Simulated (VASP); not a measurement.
# HgTe (C2) in VASP: further runs

Runs on HgTe. Level: r2SCAN. Tasks: single point.

All numbers are computed with VASP 6.6.1; they aren't measurements. Logs are shortened: lines on timing, memory, paths and dates and some standing lists are left out, and cuts for length are marked.

## 1. The cell of the first run

It takes space group C2 (No. 5, monoclinic). Conventional cell: a = 7.288 Å, b = 4.675 Å, c = 10.386 Å, α = 90.00°, β = 90.00°, γ = 90.00°. Within 3.5 Å of Hg (site symmetry 1) lie 5 Te at 2.65 to 3.41 Å. Within 3.4 Å of Hg (site symmetry 2) lie 4 Te at 2.55 to 3.24 Å. Within 3.6 Å of Te (site symmetry 1) lie 6 Hg at 2.55 to 3.59 Å. Within 3.5 Å of Te (site symmetry 2) lie 4 Hg at 2.65 to 3.13 Å.

## 2. Single point, r2SCAN (strain -0.1000 x Voigt [0, 1, 0, 0, 0, 0])

POSCAR reads:

```
HgTe
1.0
    4.6750300392      0.0000000000      0.0000000000
   -2.3375150196      3.6438252997      0.0000000000
    0.0000000000      0.0000000000     10.3860693588
Hg Te
3 3
Direct
    0.3089661482      0.3089661482      0.0000000000
    0.0000000000      0.6910338518      0.6666666667
    0.6910338518      0.0000000000      0.3333333333
    0.4889075806      0.4889075806      0.5000000000
    1.0000000000      0.5110924194      0.1666666667
    0.5110924194      0.0000000000      0.8333333333
```

INCAR.step1 reads:

```
SYSTEM = HgTe
PREC = Accurate
ENCUT = 520
ISMEAR = 0
SIGMA = 0.05
LREAL = .FALSE.
LASPH = .TRUE.
NELM = 80
NBANDS = 36
GGA = PE
ALGO = Normal
EDIFF = 1E-4
LWAVE = .TRUE.
LCHARG = .FALSE.
```

INCAR.step2 reads:

```
SYSTEM = HgTe
PREC = Accurate
ENCUT = 520
EDIFF = 1E-6
ISMEAR = 0
SIGMA = 0.05
LREAL = .FALSE.
LASPH = .TRUE.
NELM = 80
ALGO = Normal
ISIF = 2
LWAVE = .FALSE.
LCHARG = .FALSE.
METAGGA = R2SCAN
LMIXTAU = .TRUE.
NBANDS = 36
ISTART = 1
```

KPOINTS reads:

```
Automatic mesh
0
G
  6 6 4
  0 0 0
```

Potentials or basis: VASP PAW PBE potentials, release 64 (Hg, Te).

The run is started by

```bash
$ cat potpaw_PBE.64/Hg/POTCAR potpaw_PBE.64/Te/POTCAR > POTCAR
$ cp INCAR.step1 INCAR
$ mpirun -np 1 vasp_std > vasp.out
$ cp INCAR.step2 INCAR
$ mpirun -np 1 vasp_std > vasp.out
```

OUTCAR:

```text
SYSTEM = HgTe
   PREC = Accurate
   ENCUT = 520
   EDIFF = 1E-6
   ISMEAR = 0
   LREAL = .FALSE.
   LASPH = .TRUE.
   NELM = 80
   ISIF = 2
   METAGGA = R2SCAN
   ISTART = 1

 ion  position               nearest neighbor table
   1  0.309  0.309  0.000-   6 2.65   5 2.69   6 3.13   5 3.34   5 3.41   6 3.65
   2  0.000  0.691  0.667-   6 2.65   4 2.69   6 3.13   4 3.34   4 3.41   6 3.65
   3  0.691  0.000  0.333-   5 2.55   4 2.55   5 3.24   4 3.24   5 3.59   4 3.59
   4  0.489  0.489  0.500-   3 2.55   2 2.69   3 3.24   2 3.34   2 3.41   3 3.59
   5  0.000  0.511  0.167-   3 2.55   1 2.69   3 3.24   1 3.34   1 3.41   3 3.59
   6  0.511  0.000  0.833-   2 2.65   1 2.65   2 3.13   1 3.13   2 3.65   1 3.65

  Warning from LATTYP: Monoclinic adjustment (A1->A3, A2->A1, A3->A2)!
  LATTYP: Found a base centered orthorhombic cell.
 ALAT       =     4.6750300392
 B/A-ratio  =     1.5588457268
 C/A-ratio  =     2.2216048393

  Lattice vectors:

 A1 = (   2.3375150196,  -3.6438252997,   0.0000000000)
 A2 = (   2.3375150196,   3.6438252997,   0.0000000000)
 A3 = (   0.0000000000,   0.0000000000,  10.3860693588)

Analysis of symmetry for initial positions (statically):
=====================================================================
 Subroutine PRICEL returns:
 Original cell was already a primitive cell.

 Routine SETGRP: Setting up the symmetry group for a
 base centered orthorhombic supercell.

 Subroutine GETGRP returns: Found  2 space group operations
 (whereof  1 operations were pure point group operations)
 out of a pool of  8 trial point group operations.

The static configuration has the point symmetry C_1 .
 The point group associated with its full space group is C_2 .

Analysis of symmetry for dynamics (positions and initial velocities):
=====================================================================
 Subroutine PRICEL returns:
 Original cell was already a primitive cell.

 Routine SETGRP: Setting up the symmetry group for a
 base centered orthorhombic supercell.

 Subroutine GETGRP returns: Found  2 space group operations
 (whereof  1 operations were pure point group operations)
 out of a pool of  8 trial point group operations.

The dynamic configuration has the point symmetry C_1 .
 The point group associated with its full space group is C_2 .

 Subroutine INISYM returns: Found  2 space group operations
 (whereof  1 operations are pure point group operations),
 and found     1 'primitive' translations

----------------------------------------------------------------------------------------

                                     Primitive cell

  volume of cell :     176.9266

  direct lattice vectors                    reciprocal lattice vectors
     4.675030039  0.000000000  0.000000000     0.213902369  0.137218434  0.000000000
    -2.337515020  3.643825300  0.000000000     0.000000000  0.274436867  0.000000000
     0.000000000  0.000000000 10.386069359     0.000000000  0.000000000  0.096282816

  length of vectors
     4.675030039  4.329138399 10.386069359     0.254132095  0.274436867  0.096282816

  position of ions in fractional coordinates (direct lattice)
     0.308966148  0.308966148  0.000000000
     0.000000000  0.691033852  0.666666667
     0.691033852  0.000000000  0.333333333
     0.488907581  0.488907581  0.500000000
     0.000000000  0.511092419  0.166666667
     0.511092419  0.000000000  0.833333333

  ion indices of the primitive-cell ions
   primitive index   ion index
                 1           1
                 2           2
                 3           3
                 4           4
                 5           5
                 6           6

----------------------------------------------------------------------------------------

 KPOINTS: Automatic mesh

Automatic generation of k-mesh.
 Grid dimensions read from file:
 generate k-points for:    6    6    4

 Generating k-lattice:

  Cartesian coordinates                     Fractional coordinates (reciprocal lattice)
     0.035650395  0.022869739  0.000000000     0.166666667  0.000000000  0.000000000
     0.000000000  0.045739478  0.000000000     0.000000000  0.166666667  0.000000000
     0.000000000  0.000000000  0.024070704     0.000000000  0.000000000  0.250000000

  Length of vectors
     0.042355349  0.045739478  0.024070704

  Shift w.r.t. Gamma in fractional coordinates (k-lattice)
     0.000000000  0.000000000  0.000000000

 Subroutine IBZKPT returns following result:
 ===========================================

 Found     47 irreducible k-points:

 Following reciprocal coordinates:
            Coordinates               Weight
  0.000000  0.000000  0.000000      1.000000
  0.166667  0.000000  0.000000      4.000000
  0.333333  0.000000  0.000000      4.000000
  0.500000  0.000000  0.000000      2.000000
  0.000000  0.166667  0.000000      2.000000
  0.166667  0.166667  0.000000      4.000000
[... 16 lines left out ...]
 -0.166667 -0.166667  0.250000      4.000000
  0.333333  0.166667  0.250000      4.000000
 [... further k-points ...]
   k-points           NKPTS =     47   k-points in BZ     NKDIM =     47   number of bands    NBANDS=     36
   number of dos      NEDOS =    301   number of ions     NIONS =      6
   total plane-waves  NPLWV =  92160
   dimension x,y,z NGX =    36 NGY =   32 NGZ =   80
   dimension x,y,z NGXF=    72 NGYF=   64 NGZF=  160
   ions per type =               3   3
   NGX,Y,Z   is equivalent  to a cutoff of  12.80, 12.29, 12.81 a.u.
   NGXF,Y,Z  is equivalent  to a cutoff of  25.60, 24.58, 25.61 a.u.
 SYSTEM =  HgTe
   PREC   = accura    normal or accurate (medium, high low for compatibility)
   ISTART =      1    job   : 0-new  1-cont  2-samecut
   ICHARG =      0    charge: 1-file 2-atom 10-const
   ISPIN  =      1    spin polarized calculation?
   LNONCOLLINEAR =      F non collinear calculations
   LSORBIT =      F    spin-orbit coupling
   LASPH  =      T    aspherical Exc in radial PAW
   ENCUT  =  520.0 eV  38.22 Ry    6.18 a.u.   8.69  8.05 19.31*2*pi/ulx,y,z
   NELM   =     80;   NELMIN=  2; NELMDL=  0     # of ELM steps
   EDIFF  = 0.1E-05   stopping-criterion for ELM
   LREAL  =      F    real-space projection
   EDIFFG = 0.1E-04   stopping-criterion for IOM
   NSW    =      0    number of steps for IOM
   IBRION =     -1    ionic relax: 0-MD 1-quasi-New 2-CG
   NFREE  =      0    steps in history (QN), initial steepest desc. (CG)
   ISIF   =      2    stress and relaxation
   ISYM   =      2    0-nonsym 1-usesym 2-fastsym
   POTIM  = 0.5000    time-step for ionic-motion
   TEBEG  =    0.0;   TEEND  =   0.0 temperature during run
   PSTRESS=    0.0 pullay stress
   NELECT =      54.0000    total number of electrons
   NUPDOWN=      -1.0000    fix difference up-down
   EMIN   =  10.00;   EMAX   =-10.00  energy-range for DOS
   EFERMI =   0.00;   METHOD = LEGACY
   ISMEAR =     0;   SIGMA  =   0.05  broadening in eV -4-tet -1-fermi 0-gaus
   EFERMI_NEDOS =   21; number of points for ismear=-14 and -15
   IALGO  =     38    algorithm
   IMIX   =      4    mixing-type and parameters
     AMIX     =   0.40;   BMIX     =  1.00
     AMIX_MAG =   1.60;   BMIX_MAG =  1.00
  volume/ion in A,a.u.               =      29.49       198.99
  Fermi-wavevector in a.u.,A,eV,Ry     =   1.102237  2.082926 16.530080  1.214927
  Thomas-Fermi vector in A             =   2.238677
   LORBIT       =      0    0 simple, 1 ext, 2 COOP (PROOUT), +10 PAW based schemes
   METAGGA = R2SCAN    functional components
   LHFCALC =     F    Hartree Fock is set to
   AEXX    =    0.0000 exact exchange contribution
   IVDW    =     0    specifies the selected vdW correction
   LEPSILON=     F    determine dielectric tensor
   LRPA    =     F    only Hartree local field effects (RPA)
 non-spin polarized calculation
 Gauss-broadening in eV      SIGMA  =   0.05
  energy-cutoff  :      520.00
  volume of cell :      176.93
 maximum number of plane-waves:      4792
   NGX = 17   NGY = 17   NGZ = 39

 number of electron      54.0000002 magnetization

 Free energy of the ion-electron system (eV)
  ---------------------------------------------------
  ext. energy  EPLUGINS =         0.00000000
  ---------------------------------------------------
  free energy    TOTEN  =      -224.78187989 eV

  energy without entropy =     -224.78187989  energy(sigma->0) =     -224.78187989

 E-fermi :   4.3851     XC(G=0): -10.1037

 val. band max:        4.1151723740   @ k =   0.0000   0.0000   0.5000
 cond. band min:       4.6957284017   @ k =   0.5000   0.0000   0.0000
 fundamental gap:      0.5805560277
 Fermi energy:         4.3850615811

 k-point     1 :       0.0000    0.0000    0.0000
  band No.  band energies     occupation
      1      -8.9163      2.00000
      2      -7.9521      2.00000
      3      -7.7939      2.00000
      4      -4.0724      2.00000
      5      -3.9101      2.00000
      6      -3.7125      2.00000
[... 28 lines left out ...]
     35       9.3804      0.00000
     36       9.9667      0.00000

 k-point     2 :       0.1667    0.0000    0.0000
  band No.  band energies     occupation
      1      -8.7641      2.00000
      2      -7.9137      2.00000
      3      -7.7228      2.00000
      4      -4.1227      2.00000
      5      -3.9336      2.00000
      6      -3.7123      2.00000
[... 28 lines left out ...]
     35       9.4805      0.00000
     36      10.0073      0.00000

 k-point     3 :       0.3333    0.0000    0.0000
  band No.  band energies     occupation
      1      -8.4076      2.00000
      2      -7.8648      2.00000
      3      -7.5633      2.00000
      4      -4.1247      2.00000
      5      -3.9012      2.00000
      6      -3.7215      2.00000
[... 28 lines left out ...]
     35      10.2778      0.00000
     36      10.7754      0.00000
[... 742 lines left out ...]
 k-point    23 :      -0.1667   -0.1667    0.2500
  band No.  band energies     occupation
      1      -8.3769      2.00000
      2      -8.0479      2.00000
      3      -7.4284      2.00000
      4      -4.3110      2.00000
      5      -3.7510      2.00000
      6      -3.6316      2.00000
[... 28 lines left out ...]
     35       9.6628      0.00000
     36      10.2613      0.00000

 k-point    24 :       0.3333    0.1667    0.2500
  band No.  band energies     occupation
      1      -8.1520      2.00000
      2      -7.8080      2.00000
      3      -7.4941      2.00000
      4      -4.2429      2.00000
      5      -3.7127      2.00000
      6      -3.6346      2.00000
[... 28 lines left out ...]
     35      10.0965      0.00000
     36      10.3551      0.00000

 [... further k-points ...]
[... 5 lines left out ...]
  --------------------------------------------------------------------------------------
  -------------------------------------------------------------------------------------
  Total        3.6074606      9.4937660      6.7979346      0.0000000     -3.2818645      0.0000000
  in kB       32.6677340     85.9717830     61.5594024      0.0000000    -29.7192643      0.0000000
  external PRESSURE =      60.0663065 kB  Pullay stress =       0.0000000 kB

 VOLUME and BASIS-vectors are now :
 -----------------------------------------------------------------------------
  energy-cutoff  :      520.00
  volume of cell :      176.93
      direct lattice vectors                 reciprocal lattice vectors
     4.675030039  0.000000000  0.000000000     0.213902369  0.137218434  0.000000000
    -2.337515020  3.643825300  0.000000000     0.000000000  0.274436867  0.000000000
     0.000000000  0.000000000 10.386069359     0.000000000  0.000000000  0.096282816

 POSITION                                       TOTAL-FORCE (eV/Angst)
 -----------------------------------------------------------------------------------
      0.72221      1.12582      0.00000        -0.117389      0.109085      0.198207
     -1.61530      2.51801      6.92405        -0.117389     -0.109085     -0.198207
      3.23060      0.00000      3.46202        -0.194541      0.000000      0.000000
      1.14283      1.78149      5.19303        -0.063257     -1.073663      0.723248
     -1.19469      1.86233      1.73101        -0.063257      1.073663     -0.723248
      2.38937      0.00000      8.65506         0.555833      0.000000      0.000000
 -----------------------------------------------------------------------------------
    total drift:                                0.000538      0.000011     -0.000004

  FREE ENERGIE OF THE ION-ELECTRON SYSTEM (eV)
  ---------------------------------------------------
  free  energy   TOTEN  =      -224.7818798883 eV

  energy  without entropy=     -224.7818798883  energy(sigma->0) =     -224.78187989
```

Wall time 12 min (1 thread of Intel Xeon Platinum 8259CL at 2.50GHz (Skylake/Cascade Lake), shared host); peak memory 0.47 GiB.

Results:

```
Free energy            : -224.7819 eV
Pressure               : 6.0 GPa
Largest force          : 1.296 eV/Å
Band gap on the k mesh : 0.58 eV (least direct gap 1.07 eV)
```

Forces in eV/Å, atoms in the order of the input:
```
Hg  -0.117  0.109  0.198
Hg  -0.117 -0.109 -0.198
Hg  -0.195  0.000  0.000
Te  -0.063 -1.074  0.723
Te  -0.063  1.074 -0.723
Te   0.556  0.000  0.000
```

Caveat: the cell differs from its parent crystal (strain -0.1000 x Voigt [0, 1, 0, 0, 0, 0]); the stress differs along the axes, from 3 to 9 GPa; the PAW data sets were made with another functional, which shifts forces and pressure a little; spin-orbit coupling is left out, which moves the levels of the heavy elements. A k mesh can miss the band edges.

## 3. Single point, r2SCAN (strain -0.0500 x Voigt [0, 1, 0, 0, 0, 0])

Edit POSCAR of step 2 so:

```diff
@@ -3,3 +3,3 @@
     4.6750300392      0.0000000000      0.0000000000
-   -2.3375150196      3.6438252997      0.0000000000
+   -2.3375150196      3.8462600385      0.0000000000
     0.0000000000      0.0000000000     10.3860693588
```

INCAR.step1 reads:

```
SYSTEM = HgTe
PREC = Accurate
ENCUT = 520
ISMEAR = 0
SIGMA = 0.05
LREAL = .False.
LASPH = .True.
NELM = 60
NBANDS = 36
GGA = PE
ALGO = Normal
EDIFF = 1E-4
LWAVE = .True.
LCHARG = .False.
```

INCAR.step2 reads:

```
SYSTEM = HgTe
PREC = Accurate
ENCUT = 520
EDIFF = 1E-7
ISMEAR = 0
SIGMA = 0.05
LREAL = .False.
LASPH = .True.
NELM = 60
ALGO = Normal
ISIF = 2
LWAVE = .False.
LCHARG = .False.
METAGGA = R2SCAN
LMIXTAU = .True.
NBANDS = 36
ISTART = 1
```

KPOINTS reads:

```
regular mesh
0
Gamma
  6 6 4
  0 0 0
```

Potentials or basis: VASP PAW PBE potentials, release 64 (Hg, Te).

The run is started by

```bash
$ cat potpaw_PBE.64/Hg/POTCAR potpaw_PBE.64/Te/POTCAR > POTCAR
$ cp INCAR.step1 INCAR
$ mpirun -np 1 vasp_std > vasp.out
$ cp INCAR.step2 INCAR
$ mpirun -np 1 vasp_std > vasp.out
```

It took 18 min on 1 thread of Intel Xeon Platinum 8259CL at 2.50GHz (Skylake/Cascade Lake), shared host; peak memory 0.52 GiB.

It converged, with:

| Property | Result |
| --- | --- |
| Free energy | -225.1546 eV |
| Pressure | 2.6 GPa |
| Largest force | 0.574 eV/Å |
| Band gap on the k mesh | 0.84 eV (least direct gap 1.11 eV) |

Forces in eV/Å, atoms in the order of the input:
```
Hg  -0.055  0.064  0.085
Hg  -0.055 -0.064 -0.085
Hg  -0.082  0.000  0.000
Te  -0.048 -0.498  0.280
Te  -0.048  0.498 -0.280
Te   0.287  0.000  0.000
```

Stress tensor (GPa, compression positive):
```
 1.44  0.00  0.00
 0.00  3.71 -1.11
 0.00 -1.11  2.60
```

Levels at points of the mesh, in eV from the valence-band top:
```tsv
k point	band 23	band 24	band 25	band 26	band 27	band 28	band 29	band 30	band 31	band 32
(0.00, 0.00, 0.00)	-1.41	-1.22	-0.28	-0.20	-0.12	0.99	2.53	2.81	3.44	3.64
(0.50, 0.00, 0.00)	-2.65	-2.06	-1.45	-1.03	-0.89	0.84	2.07	2.18	2.96	4.77
(0.00, 0.50, 0.00)	-2.58	-2.35	-1.47	-1.26	-1.07	0.94	1.71	1.89	2.68	4.49
(0.00, 0.00, 0.50)	-1.37	-1.17	-0.33	-0.20	0.00	1.81	2.00	2.48	3.27	4.31
(0.50, 0.00, 0.50)	-2.53	-2.09	-1.92	-1.04	-0.84	1.38	1.89	2.74	3.08	4.10
(0.00, 0.50, 0.50)	-2.50	-2.33	-2.25	-1.25	-0.92	1.20	1.77	2.41	2.92	3.81
```

Caveat: the cell differs from its parent crystal (strain -0.0500 x Voigt [0, 1, 0, 0, 0, 0]); the PAW data sets were made with another functional, which shifts forces and pressure a little; spin-orbit coupling is left out, which moves the levels of the heavy elements. A k mesh can miss the band edges.
